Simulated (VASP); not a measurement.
# NaWO3 (P4/mmm) in VASP: notebook

Runs on NaWO3. Level: PBEsol. Tasks: single point.

Program: VASP 6.6.1. These are calculated values, not measurements. Logs are shortened: lines on timing, memory, paths and dates and some standing lists are left out, and cuts for length are marked.

## (1) The cell of the first run

It takes space group P4/mmm (No. 123, tetragonal). The conventional cell has a = 3.903 Å, b = 3.903 Å, c = 3.747 Å, α = 90.00°, β = 90.00°, γ = 90.00°. Na (site symmetry 4/mmm) has 12 O at 2.71 to 2.76 Å and 8 W at 3.34 Å within 3.6 Å. Within 2.5 Å of W (site symmetry 4/mmm) lie 6 O at 1.87 to 1.95 Å. O (site symmetry 4/mmm) has 2 W at 1.87 Å within 2.5 Å. O (site symmetry mmm) has 2 W at 1.95 Å within 2.6 Å.

## (2) Single point, PBEsol

Input file INCAR:

```
SYSTEM = NaWO3
PREC = Accurate ; ENCUT = 520
EDIFF = 1E-6 ; ISMEAR = 0
SIGMA = 0.15 ; LREAL = .False.
LASPH = .True. ; NELM = 100
ALGO = Normal ; ISIF = 2
LWAVE = .False. ; LCHARG = .True.
GGA = PS ; LELF = .True.
LVHAR = .True. ; NBANDS = 28
```

Input file KPOINTS:

```
regular mesh
0
Gamma
  14 14 14
  0 0 0
```

Input file POSCAR:

```
NaWO3
1.0
    3.9027462805      0.0000000000      0.0000000000
    0.0000000000      3.9027462805      0.0000000000
    0.0000000000      0.0000000000      3.7466364293
Na W O
1 1 3
Direct
    0.0000000000      0.0000000000      0.0000000000
    0.5000000000      0.5000000000      0.5000000000
    0.5000000000      0.5000000000      0.0000000000
    0.0000000000      0.5000000000      0.5000000000
    0.5000000000      0.0000000000      0.5000000000
```

Potentials or basis: VASP PAW PBE potentials, release 64 (Na_pv, W_sv, O).

Command:

```sh
$ cat potpaw_PBE.64/Na_pv/POTCAR potpaw_PBE.64/W_sv/POTCAR potpaw_PBE.64/O/POTCAR > POTCAR
$ mpirun -np 1 vasp_std > vasp.out
```

OUTCAR:

```text
SYSTEM = NaWO3
   PREC = Accurate
   ENCUT = 520
   EDIFF = 1E-6
   ISMEAR = 0
   LREAL = .False.
   LASPH = .True.
   NELM = 100
   ISIF = 2
   GGA = PS

 ion  position               nearest neighbor table
   1  0.000  0.000  0.000-
   2  0.500  0.500  0.500-   3 1.87   3 1.87   5 1.95   4 1.95   5 1.95   4 1.95
   3  0.500  0.500  0.000-   2 1.87   2 1.87
   4  0.000  0.500  0.500-   2 1.95   2 1.95
   5  0.500  0.000  0.500-   2 1.95   2 1.95

  LATTYP: Found a simple tetragonal cell.
 ALAT       =     3.9027462805
 C/A-ratio  =     0.9600000000

  Lattice vectors:

 A1 = (   3.9027462805,   0.0000000000,   0.0000000000)
 A2 = (   0.0000000000,   3.9027462805,   0.0000000000)
 A3 = (   0.0000000000,   0.0000000000,   3.7466364293)

Analysis of symmetry for initial positions (statically):
=====================================================================
 Subroutine PRICEL returns:
 Original cell was already a primitive cell.

 Routine SETGRP: Setting up the symmetry group for a
 simple tetragonal supercell.

 Subroutine GETGRP returns: Found 16 space group operations
 (whereof 16 operations were pure point group operations)
 out of a pool of 16 trial point group operations.

The static configuration has the point symmetry D_4h.

Analysis of symmetry for dynamics (positions and initial velocities):
=====================================================================
 Subroutine PRICEL returns:
 Original cell was already a primitive cell.

 Routine SETGRP: Setting up the symmetry group for a
 simple tetragonal supercell.

 Subroutine GETGRP returns: Found 16 space group operations
 (whereof 16 operations were pure point group operations)
 out of a pool of 16 trial point group operations.

The dynamic configuration has the point symmetry D_4h.

 Subroutine INISYM returns: Found 16 space group operations
 (whereof 16 operations are pure point group operations),
 and found     1 'primitive' translations

----------------------------------------------------------------------------------------

                                     Primitive cell

  volume of cell :      57.0666

  direct lattice vectors                    reciprocal lattice vectors
     3.902746281  0.000000000  0.000000000     0.256229826  0.000000000  0.000000000
     0.000000000  3.902746281  0.000000000     0.000000000  0.256229826  0.000000000
[... 92 lines left out ...]
   LREAL  =      F    real-space projection
   EDIFFG = 0.1E-04   stopping-criterion for IOM
   NSW    =      0    number of steps for IOM
   IBRION =     -1    ionic relax: 0-MD 1-quasi-New 2-CG
   NFREE  =      0    steps in history (QN), initial steepest desc. (CG)
   ISIF   =      2    stress and relaxation
   ISYM   =      2    0-nonsym 1-usesym 2-fastsym
   POTIM  = 0.5000    time-step for ionic-motion
   TEBEG  =    0.0;   TEEND  =   0.0 temperature during run
   PSTRESS=    0.0 pullay stress
   NELECT =      39.0000    total number of electrons
   NUPDOWN=      -1.0000    fix difference up-down
   EMIN   =  10.00;   EMAX   =-10.00  energy-range for DOS
   EFERMI =   0.00;   METHOD = LEGACY
   ISMEAR =     0;   SIGMA  =   0.15  broadening in eV -4-tet -1-fermi 0-gaus
   EFERMI_NEDOS =   21; number of points for ismear=-14 and -15
   IALGO  =     38    algorithm
   IMIX   =      4    mixing-type and parameters
     AMIX     =   0.40;   BMIX     =  1.00
     AMIX_MAG =   1.60;   BMIX_MAG =  1.00
  volume/ion in A,a.u.               =      11.41        77.02
  Fermi-wavevector in a.u.,A,eV,Ry     =   1.442012  2.725008 28.291948  2.079400
  Thomas-Fermi vector in A             =   2.560580
   LORBIT       =      0    0 simple, 1 ext, 2 COOP (PROOUT), +10 PAW based schemes
   GGA     = PS    functional components
   LHFCALC =     F    Hartree Fock is set to
   AEXX    =    0.0000 exact exchange contribution
   IVDW    =     0    specifies the selected vdW correction
   LEPSILON=     F    determine dielectric tensor
   LRPA    =     F    only Hartree local field effects (RPA)
 non-spin polarized calculation
 Gauss-broadening in eV      SIGMA  =   0.15
  energy-cutoff  :      520.00
  volume of cell :       57.07
 maximum number of plane-waves:      1554
 NGX is ok and might be reduce to    30
   NGX = 15   NGY = 15   NGZ = 13

 number of electron      39.0000004 magnetization

 Free energy of the ion-electron system (eV)
  ---------------------------------------------------
  ext. energy  EPLUGINS =         0.00000000
  ---------------------------------------------------
  free energy    TOTEN  =       -41.50993496 eV

  energy without entropy =      -41.49826277  energy(sigma->0) =      -41.50409886

 E-fermi :   6.2137     XC(G=0): -11.1159

 val. band max:        6.1741714812   @ k =   0.2143   0.0714   0.5000
 cond. band min:       6.2182109536   @ k =   0.2143   0.2143   0.0714
 fundamental gap:      0.0440394724
 Fermi energy:         6.2137074770

 k-point     1 :       0.0000    0.0000    0.0000
  band No.  band energies     occupation
      1     -69.8941      2.00000
      2     -34.2941      2.00000
      3     -34.1661      2.00000
      4     -34.1661      2.00000
      5     -18.2424      2.00000
      6     -18.2424      2.00000
[... 733 lines left out ...]
     27      15.3616      0.00000
     28      17.3013      0.00000

 [... further k-points ...]

------------------------ aborting loop because EDIFF is reached ----------------------------------------

  FORCE on cell =-STRESS in cart. coord.  units (eV):
  Direction    XX          YY          ZZ          XY          YZ          ZX
  --------------------------------------------------------------------------------------
  -------------------------------------------------------------------------------------
  Total        0.1155528      0.1155528      7.2045285      0.0000000     -0.0000000     -0.0000000
  in kB        3.2442081      3.2442081    202.2711568      0.0000000     -0.0000000     -0.0000000
  external PRESSURE =      69.5865244 kB  Pullay stress =       0.0000000 kB

 VOLUME and BASIS-vectors are now :
 -----------------------------------------------------------------------------
  energy-cutoff  :      520.00
  volume of cell :       57.07
      direct lattice vectors                 reciprocal lattice vectors
     3.902746281  0.000000000  0.000000000     0.256229826  0.000000000  0.000000000
     0.000000000  3.902746281  0.000000000     0.000000000  0.256229826  0.000000000
     0.000000000  0.000000000  3.746636429     0.000000000  0.000000000  0.266906069

 POSITION                                       TOTAL-FORCE (eV/Angst)
 -----------------------------------------------------------------------------------
      0.00000      0.00000      0.00000         0.000000      0.000000      0.000000
      1.95137      1.95137      1.87332         0.000000      0.000000      0.000000
      1.95137      1.95137      0.00000         0.000000      0.000000      0.000000
      0.00000      1.95137      1.87332         0.000000      0.000000      0.000000
      1.95137      0.00000      1.87332         0.000000      0.000000      0.000000
 -----------------------------------------------------------------------------------
    total drift:                                0.000000      0.000000     -0.000000

  FREE ENERGIE OF THE ION-ELECTRON SYSTEM (eV)
  ---------------------------------------------------
  free  energy   TOTEN  =       -41.5099349558 eV

  energy  without entropy=      -41.4982627718  energy(sigma->0) =      -41.50409886
```

Run time: 2.6 min. Hardware: 1 thread of Intel Xeon 6975P-C (Granite Rapids), shared host; peak memory 0.48 GiB.

What came out:

```yaml
Free_energy: -41.5099 eV
Pressure: 7.0 GPa
Band_gap_on_the_k_mesh: zero (an odd number of electrons rules out a gap without spin polarisation)
```

Caveat: the cell stands under pressure; the PAW data sets were made with another functional, which shifts forces and pressure a little; spin-orbit coupling is left out, which moves the levels of the heavy elements; an odd number of electrons without spin polarisation forces a metal; a magnetic or distorted state may lie lower.

## (3) Single point, PBEsol

Input file INCAR:

```
  PREC = Accurate
  ENCUT = 520
  EDIFF = 1E-7
  ISMEAR = 0
  SIGMA = 0.15
  LREAL = False
  LASPH = True
  NELM = 60
  ALGO = Normal
  ISIF = 2
  LWAVE = False
  LCHARG = False
  GGA = PS
  NBANDS = 28
```

Input file KPOINTS:

```
Automatic mesh
0
Gamma
  14 14 14
```

POSCAR, as its differences from that of step 2:

```diff
@@ -2,5 +2,5 @@
 1.0
-    3.9027462805      0.0000000000      0.0000000000
-    0.0000000000      3.9027462805      0.0000000000
-    0.0000000000      0.0000000000      3.7466364293
+    3.7878923652      0.0000000000      0.0000000000
+    0.0000000000      3.7878923652      0.0000000000
+    0.0000000000      0.0000000000      3.9772869835
 Na W O
```

Potentials or basis: VASP PAW PBE potentials, release 64 (Na_pv, W_sv, O).

Command:

```sh
$ cat potpaw_PBE.64/Na_pv/POTCAR potpaw_PBE.64/W_sv/POTCAR potpaw_PBE.64/O/POTCAR > POTCAR
$ mpirun -np 1 vasp_std > vasp.out
```

OUTCAR:

```text
PREC = Accurate
   ENCUT = 520
   EDIFF = 1E-7
   ISMEAR = 0
   LREAL = False
   LASPH = True
   NELM = 60
   ISIF = 2
   GGA = PS

 ion  position               nearest neighbor table
   1  0.000  0.000  0.000-
   2  0.500  0.500  0.500-   4 1.89   5 1.89   5 1.89   4 1.89   3 1.99   3 1.99
   3  0.500  0.500  0.000-   2 1.99   2 1.99
   4  0.000  0.500  0.500-   2 1.89   2 1.89
   5  0.500  0.000  0.500-   2 1.89   2 1.89

  LATTYP: Found a simple tetragonal cell.
 ALAT       =     3.7878923652
 C/A-ratio  =     1.0500000000

  Lattice vectors:

 A1 = (   3.7878923652,   0.0000000000,   0.0000000000)
 A2 = (   0.0000000000,   3.7878923652,   0.0000000000)
 A3 = (   0.0000000000,   0.0000000000,   3.9772869835)

Analysis of symmetry for initial positions (statically):
=====================================================================
 Subroutine PRICEL returns:
 Original cell was already a primitive cell.

 Routine SETGRP: Setting up the symmetry group for a
 simple tetragonal supercell.

 Subroutine GETGRP returns: Found 16 space group operations
[... 171 lines left out ...]
 E-fermi :   6.2288     XC(G=0): -11.1157

 val. band max:        6.2253664437   @ k =   0.2143   0.0000   0.2143
 cond. band min:       6.2416001751   @ k =   0.3571   0.2143   0.0000
 fundamental gap:      0.0162337313
 Fermi energy:         6.2288170185

 k-point     1 :       0.0000    0.0000    0.0000
  band No.  band energies     occupation
      1     -69.8928      2.00000
      2     -34.2508      2.00000
      3     -34.2508      2.00000
      4     -34.1280      2.00000
      5     -18.2462      2.00000
      6     -18.2252      2.00000
[... 733 lines left out ...]
     27      15.6107      0.00000
     28      16.4110      0.00000

 [... further k-points ...]

------------------------ aborting loop because EDIFF is reached ----------------------------------------

  FORCE on cell =-STRESS in cart. coord.  units (eV):
  Direction    XX          YY          ZZ          XY          YZ          ZX
  --------------------------------------------------------------------------------------
  -------------------------------------------------------------------------------------
  Total        5.0926738      5.0926738     -2.4224174      0.0000000     -0.0000000      0.0000000
  in kB      142.9796570    142.9796570    -68.0107195      0.0000000     -0.0000000      0.0000000
  external PRESSURE =      72.6495315 kB  Pullay stress =       0.0000000 kB

 VOLUME and BASIS-vectors are now :
 -----------------------------------------------------------------------------
  energy-cutoff  :      520.00
  volume of cell :       57.07
      direct lattice vectors                 reciprocal lattice vectors
     3.787892365  0.000000000  0.000000000     0.263999054  0.000000000  0.000000000
     0.000000000  3.787892365  0.000000000     0.000000000  0.263999054  0.000000000
     0.000000000  0.000000000  3.977286983     0.000000000  0.000000000  0.251427670

 POSITION                                       TOTAL-FORCE (eV/Angst)
 -----------------------------------------------------------------------------------
      0.00000      0.00000      0.00000         0.000000      0.000000      0.000000
      1.89395      1.89395      1.98864         0.000000      0.000000      0.000000
      1.89395      1.89395      0.00000         0.000000      0.000000      0.000000
      0.00000      1.89395      1.98864         0.000000      0.000000      0.000000
      1.89395      0.00000      1.98864         0.000000      0.000000      0.000000
 -----------------------------------------------------------------------------------
    total drift:                                0.000000      0.000000      0.000000

  FREE ENERGIE OF THE ION-ELECTRON SYSTEM (eV)
  ---------------------------------------------------
  free  energy   TOTEN  =       -41.4799036652 eV

  energy  without entropy=      -41.4668447808  energy(sigma->0) =      -41.47337422
```

OSZICAR:

```text
N       E                     dE             d eps       ncg     rms          rms(c)
DAV:   1     0.432970969026E+03    0.43297E+03   -0.21747E+04 17156   0.162E+03
DAV:   2    -0.126989922628E+02   -0.44567E+03   -0.42815E+03 17684   0.475E+02
DAV:   3    -0.474500759019E+02   -0.34751E+02   -0.34297E+02 18904   0.133E+02
DAV:   4    -0.481453225442E+02   -0.69525E+00   -0.69222E+00 19036   0.200E+01
DAV:   5    -0.481546629489E+02   -0.93404E-02   -0.93387E-02 18756   0.248E+00    0.458E+01
DAV:   6    -0.417293735769E+02    0.64253E+01   -0.23305E+01 19008   0.427E+01    0.135E+01
DAV:   7    -0.415564004211E+02    0.17297E+00   -0.14994E+00 17928   0.882E+00    0.117E+01
DAV:   8    -0.415007629627E+02    0.55637E-01   -0.27780E-01 18828   0.519E+00    0.474E+00
DAV:   9    -0.414823269985E+02    0.18436E-01   -0.24735E-02 17836   0.146E+00    0.118E+00
DAV:  10    -0.414802199212E+02    0.21071E-02   -0.17455E-02 18464   0.101E+00    0.488E-01
DAV:  11    -0.414799386459E+02    0.28128E-03   -0.96496E-04 18212   0.235E-01    0.119E-01
DAV:  12    -0.414799220583E+02    0.16588E-04   -0.12547E-04 18284   0.803E-02    0.126E-01
DAV:  13    -0.414799034687E+02    0.18590E-04   -0.48465E-05 18372   0.683E-02    0.434E-03
DAV:  14    -0.414799036524E+02   -0.18366E-06   -0.31753E-06 18432   0.143E-02    0.371E-03
DAV:  15    -0.414799036652E+02   -0.12750E-07   -0.22607E-07 15588   0.338E-03
   1 F= -.41479904E+02 E0= -.41473374E+02  d E =-.130589E-01
```

stdout:

```text
POSCAR found type information on POSCAR NaW O
 POSCAR found :  3 types and       5 ions
 scaLAPACK will be used
 -----------------------------------------------------------------------------
|                                                                             |
|                                                                             |
|     You enforced a specific xc type in the INCAR file but a different       |
|     I HOPE YOU KNOW WHAT YOU ARE DOING!                                     |
|                                                                             |
 -----------------------------------------------------------------------------

 LDA part: xc-table for (Slater+PW92), standard interpolation
 POSCAR, INCAR and KPOINTS ok, starting setup
 FFT: planning ... GRIDC
 FFT: planning ... GRID_SOFT
 FFT: planning ... GRID
 WAVECAR not read
 entering main loop
```

It took 2.3 min on 1 thread of Intel Xeon 6975P-C (Granite Rapids), shared host; peak memory 0.48 GiB.

What came out:

| Quantity | Value |
| --- | --- |
| Free energy | -41.4799 eV |
| Pressure | 7.3 GPa |
| Band gap on the k mesh | zero (an odd number of electrons rules out a gap without spin polarisation) |

Levels at points of the mesh, in eV from the Fermi level:
```tsv
k point	band 15	band 16	band 17	band 18	band 19	band 20	band 21	band 22	band 23	band 24
(0.00, 0.00, 0.00)	-4.13	-4.13	-3.84	-3.79	-3.79	-1.58	-1.58	-1.57	2.06	3.15
(0.50, 0.00, 0.00)	-5.69	-5.34	-4.53	-3.97	-3.79	-1.47	1.91	1.94	3.05	5.18
(0.50, 0.50, 0.00)	-6.59	-4.83	-4.78	-4.78	-3.04	1.98	1.98	3.40	3.87	6.76
(0.00, 0.00, 0.50)	-5.61	-5.61	-4.71	-4.02	-4.02	-1.51	1.27	1.27	3.88	5.25
(0.50, 0.00, 0.50)	-5.74	-5.23	-5.18	-4.88	-2.99	1.31	1.94	2.98	5.11	6.78
(0.50, 0.50, 0.50)	-8.11	-8.11	-3.03	-2.96	-2.96	3.03	3.03	3.43	4.79	8.95
```

Caveat: the cell stands under pressure; the PAW data sets were made with another functional, which shifts forces and pressure a little; spin-orbit coupling is left out, which moves the levels of the heavy elements; an odd number of electrons without spin polarisation forces a metal; a magnetic or distorted state may lie lower.
